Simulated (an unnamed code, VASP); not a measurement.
**Cross-check of Sn between VASP and the unnamed code**

Aim: how closely do two programs agree when they are given the same cell, functional and k mesh? The structure shown is the end of the unnamed-code relaxation below.

Main program and level: unnamed code; plane waves, with VASP 6.6.1 beside it; r2SCAN.

**1. Starting point**

The structure is orthorhombic, space group Imma (No. 74). Conventional cell: a = 4.598 Å, b = 4.646 Å, c = 6.597 Å, α = 90.00°, β = 90.00°, γ = 90.00°. Nearest to Sn lie 4 Sn at 2.84 Å.

**2. The unnamed code: relaxation, r2SCAN**

The unnamed code runs on its PAW soft_1 files.

This run makes the geometry at which the two programs are then compared.

Input file input.yaml:

```yaml
crystal:
  lattice:
    - [-0.0164196695, 3.2675142394, 3.2839339089]
    - [3.2675142394, -0.0164196695, 3.2839339089]
    - [3.2510945698, 3.2510945698, 0.0]
  atoms:
    - { symbol: Sn, position: [0.4999641386, 0.4999641386, 0.4999641386] }
    - { symbol: Sn, position: [0.7500358614, 0.7500358614, 0.7500358614] }
  conventional_axes: [[0, 0, 1], [1, -1, 0], [1, 1, -1]]
kpoints:
  mp_grid: { grid: [12, 12, 12], shift: [0.5, 0.5, 0.5] }
hamiltonian:
  xc: r2scan
  pseudopotentials: { kind: paw, paw: { folder: soft_1 } }
scf:
  occupations: { method: gaussian, width: 0.015 }
output:
  forces: true
  stress: true
  eigenvalues: true
relax:
  adjacent_minimum: "off"
  f_tol: 0.001
  max_steps: 60
  cell: { stress_tol: 0.01, fix: [a, angles] }
```

On the command line:

```console
$ dft run input.yaml --threads 4 --pin off --max-ram 10240MiB --backend cpu --events-out ev --progress --plain --runs-dir out
```

Numbers of over 12 decimals in the logs are rounded to 6 here.

Log:

```text
Engine: dft, x86_64-unknown-linux-gnu
Pseudopotentials: kind: paw
Pseudopotential: Sn, paw, valence charge 14, recommended cutoff 500 eV (meta_gga), soft_1/Sn.paw
Functional definition: r2SCAN
  parameter k0 = 0.174
  parameter k1 = 0.065
  parameter a1 = 4.9479
  exchange = r2scan_x(k0 = k0, k1 = k1, a1 = a1)
  correlation = r2scan_c
Crystal: 2 atoms, lattice volume = 70.121 Å³
Basis set: ecut = 500 eV, 1807 PW (Γ), exchange–correlation on 144×144×144 points (64 copies of the dense FFT grid, shifted against one another)
Bands: 18, of which v1, the nominal top of the filled ones, is band 14 counted from 1 (13 counted from 0)
Symmetry: 4 space group operations
Space group: C2/m (ITA 12), of the structure as read, at distance tolerance 4.1e-5 Å
k-points: 468 of 1728
Non-local potential: Sn, projectors of the file, l = 0: 2, l = 1: 2, l = 2: 2, l = 3: 1
PAW form: soft (Blöchl's): semilocal exchange-correlation on the pseudo side does not see the compensation charge
PAW frozen core: Sn, regenerated for the run's functional (the file was generated under x = pbe(κ = 0.804, μ = 0.219515), c = pbe(β = 0.066725))
PAW one-centre angular grid: Sn, 590 points (default); XC on 160 Gauss nodes
Initial density: superposition of atomic densities (chi_scale 0.1, normalization cell)
Initial wavefunctions: pseudopotential atomic-orbital guess
Functional: x = r2scan, c = r2scan; τ floored in thin density (d = 2e-4 eV/Å³)
iter 1 solved again at ethr=1.14e-3 eV; its pass at ethr=3.10e-3 eV (dr2=3.20e-1 eV) is discarded
SCF iter   1: F=—  HF=-12077.335633 eV  |F-HF|=—  |Δ(HF+E_count)|=         —  Δρ=2.16e-2  dr2=3.22e-1  dr2_τ=4.15e-3  ethr=1.14e-3  ⟨swp⟩=1.0  Hψ=58608  notcnv=0
preconditioner: auto → none  [insulator: Δε(μ)=0.029 eV  Ē_g=20.839 eV  σ=0.015 eV  W_gap=0.83  n_scr=14 (ndim 8)  ℏωp=23.5 eV  f_vac=0.009  D(μ)=0.07/eV (n_scr^D=0)  ε∞_Penn≈2.3]
SCF iter   2: F=—  HF=-12077.390366 eV  |F-HF|=—  |Δ(HF+E_count)|=   5.47e-2  Δρ=1.12e-2  dr2=7.34e-2  dr2_τ=7.95e-4  ethr=1.14e-3  ⟨swp⟩=2.0  Hψ=10295  notcnv=0
SCF iter   3: F=—  HF=-12077.408044 eV  |F-HF|=—  |Δ(HF+E_count)|=   1.77e-2  Δρ=8.11e-4  dr2=1.66e-4  dr2_τ=1.46e-5  ethr=2.62e-4  ⟨swp⟩=3.0  Hψ=16799  notcnv=0
SCF iter   4: F=—  HF=-12077.408206 eV  |F-HF|=—  |Δ(HF+E_count)|=   1.62e-4  Δρ=1.67e-4  dr2=1.70e-5  dr2_τ=7.20e-7  ethr=5.94e-7  ⟨swp⟩=2.0  Hψ=16636  notcnv=0
SCF iter   5: F=—  HF=-12077.408206 eV  |F-HF|=—  |Δ(HF+E_count)|=   1.73e-7  Δρ=5.18e-5  dr2=1.03e-6  dr2_τ=4.70e-8  ethr=6.06e-8  ⟨swp⟩=2.0  Hψ=14976  notcnv=0
SCF iter   6: F=-12077.408207 eV  HF=-12077.408207 eV  |F-HF|=2.14e-9  |Δ(HF+E_count)|=   4.62e-7  Δρ=5.67e-6  dr2=1.21e-8  dr2_τ=3.27e-10  ethr=3.57e-10  ⟨swp⟩=7.5  Hψ=42545  notcnv=0
SCF 1 converged in 6 iterations: F = -12077.408207 eV  dr2 = 1.21e-8
  greatest PAW one-centre occupation: 0.989 electrons in one spin orbital (limit 2), on the Sn atom at site 1 (counted from 0), in its partial waves of l = 2
relax step   1: F+E_penalty+E_count = -12077.40820667 eV  Δ(F+E_penalty+E_count) = +0.000e0 eV  max|allowed force component| = 8.323e-2 eV/Å  Δτ_max = 0.0000 Å  P = +0.448 GPa  Ω = 70.121 Å³  fix = [a, alpha, beta, gamma]  reactions: a +1.034 GPa; beta +0.012 GPa/rad  (6 SCF iters, dr2 threshold 1.00e-7 eV, accepted)
[...]
relax step   3: F+E_penalty+E_count = -12077.40889206 eV  Δ(F+E_penalty+E_count) = -6.854e-4 eV  max|allowed force component| = 5.495e-3 eV/Å  Δτ_max = 0.0050 Å  P = +0.308 GPa  Ω = 70.334 Å³  energy of the carried Pulay correction = -5.064e-6 eV  fix = [a, alpha, beta, gamma]  reactions: a +0.759 GPa; beta +0.009 GPa/rad  (10 SCF iters, accepted)
[...]
relax step   4: F+E_penalty+E_count = -12077.40894591 eV  Δ(F+E_penalty+E_count) = -5.385e-5 eV  max|allowed force component| = 1.953e-3 eV/Å  Δτ_max = 0.0003 Å  P = +0.239 GPa  Ω = 70.443 Å³  energy of the carried Pulay correction = -7.648e-6 eV  fix = [a, alpha, beta, gamma]  reactions: a +0.689 GPa; beta +0.009 GPa/rad  (4 SCF iters, dr2 threshold 4.35e-8 eV, accepted)
[...]
relax step   5: F+E_penalty+E_count = -12077.40894665 eV  Δ(F+E_penalty+E_count) = -7.415e-7 eV  max|allowed force component| = 1.810e-4 eV/Å  Δτ_max = 0.0001 Å  P = +0.229 GPa  Ω = 70.459 Å³  energy of the carried Pulay correction = -8.024e-6 eV  fix = [a, alpha, beta, gamma]  reactions: a +0.686 GPa; beta +0.009 GPa/rad  (4 SCF iters, dr2 threshold 6.79e-10 eV, accepted)
[...]
relax step   6: F+E_penalty+E_count = -12077.40895441 eV  Δ(F+E_penalty+E_count) = -7.759e-6 eV  max|allowed force component| = 1.785e-4 eV/Å  Δτ_max = 0.0000 Å  P = +0.229 GPa  Ω = 70.459 Å³  fix = [a, alpha, beta, gamma]  reactions: a +0.685 GPa; beta +0.009 GPa/rad  stress off target by 7.85e-4 GPa on what of the cell is left free  SCF on the basis re-selected at this cell (its energy is not comparable with the rows above)  (5 SCF iters)
basis re-selected at this cell: Δ(F+E_penalty+E_count) = -7.759e-6 eV, ΔP = -0.000 GPa vs the last step (what re-selecting the basis moved, of the pressure what is left beyond the Pulay correction that the steps carried, after the strain that the cell walked since its last selection, with what the two solves' SCF thresholds leave and, on support functions, any second-order correction that the steps lacked; it is no m [...]
SCF converged after 5 iterations
Free energy (F): -12077.408954 eV
Harris-Foulkes:  -12077.408954 eV  (|F-HF|=9.09e-12)
Internal energy: -12077.408954 eV  (E = F + TS)
E sigma→0 (E₀):  -12077.408954 eV
Fermi energy:    7.426941 eV
--- Per-component energies (eV) ---
  E_band       = -274.505097
  E_kinetic    = 334.223253
  E_local      = -2655.922943  (includes V_loc(G=0)·N_el)
  E_nonlocal   = 289.105703
  E_hartree    = 1292.596693
  E_xc         = -229.292145
  E_vxc        = -168.650480  (∫ρ·V_xc dr)
  E_paw        = -8790.691064  (= ΣΔE_a)
  E_vpaw       = -669.534631  (= ΣTr[D̂ρ^β])
  E_aug_tail   = 0.000194  (compensation charges beyond the density's cutoff)
  E_vtau       = 11.080439  (kinetic-family band-sum trace: ∫τ·v_τ [+ j·A + Jᵃ·Aᵃ] dr)
  E_ewald      = -2318.899288
  E_core_change = 1.470642  (= ΣΔE_core)
  E_smearing   = -0.000000  (= −TS)
  E_closure    = -0.000000  (closes the sum)
  Σ components = -12077.408954   (vs F -12077.408954, Δ=0.00e0)
--- Forces (eV/Å), atoms counted from 1 ---
  atom   1  Sn    -0.00000533    -0.00000533     0.00017853
  atom   2  Sn     0.00000533     0.00000533    -0.00017853
  max |Σ_I F_I| component: 0.00e0 eV/Å
--- Stress (GPa, compression-positive) ---
        0.343140       0.342355      -0.006619
        0.342355       0.343140      -0.006619
       -0.006619      -0.006619       0.000228
  P = ⅓ Tr σ = 0.2288 GPa (2.288 kbar)
--- Band table (eV; the first three rows and the last of 468) ---
  k-point 0: bands = [... 10 lower, -3.4725, 6.4816, 7.3758, 7.3849, 7.7165, 9.6541, 9.7192, 9.7531]
  k-point 1: bands = [... 10 lower, -3.3792, 5.5786, 6.9859, 7.3078, 8.1414, 9.7555, 9.8629, 10.3614]
  k-point 2: bands = [... 10 lower, -3.1509, 4.3140, 6.6160, 7.0334, 8.1494, 10.1174, 10.3354, 11.2575]
  k-point 467: bands = [... 10 lower, -1.7608, 0.9668, 5.5698, 6.0918, 8.0749, 10.6864, 10.9634, 13.6218]
--- Relaxed structure (5 steps of the walk, 4 accepted, 1 SCFs on fresh bases) ---
  F+E_penalty+E_count = -12077.40895441 eV   max|allowed force component| = 1.785e-4 eV/Å   (the final SCF, on the basis selected at the relaxed cell)
  cell:  # Å, volume = 70.4591 Å³
    - [-0.017038, 3.268133, 3.298523]
    - [3.268133, -0.017038, 3.298523]
    - [3.251095, 3.251095, 2.1990454193026823e-13]
  atoms:
    - { symbol: Sn, position: [0.499170, 0.499170, 0.500770] }
    - { symbol: Sn, position: [0.750830, 0.750830, 0.749230] }
```

It took 75 s on 4 threads of AMD EPYC 7B13 (Zen 3), shared host; peak memory 1.1 GiB.

(Part 1 of 3 ends here.)

[Lines on the potential files, build, host, timing and source positions are cut from VASP's logs without a mark.]

[Logs are printed without paths, hosts, clocks, repeated set-up lines and the standing remarks that a program may print on its own settings, such as how far it seeks lower states.]

[Hosts, paths, dates, database ids (printed as entryN), source tags and the programs' standing remarks are cut or masked in the printed files.]

[VASP runs that did not converge can be left out without a line of their own.]
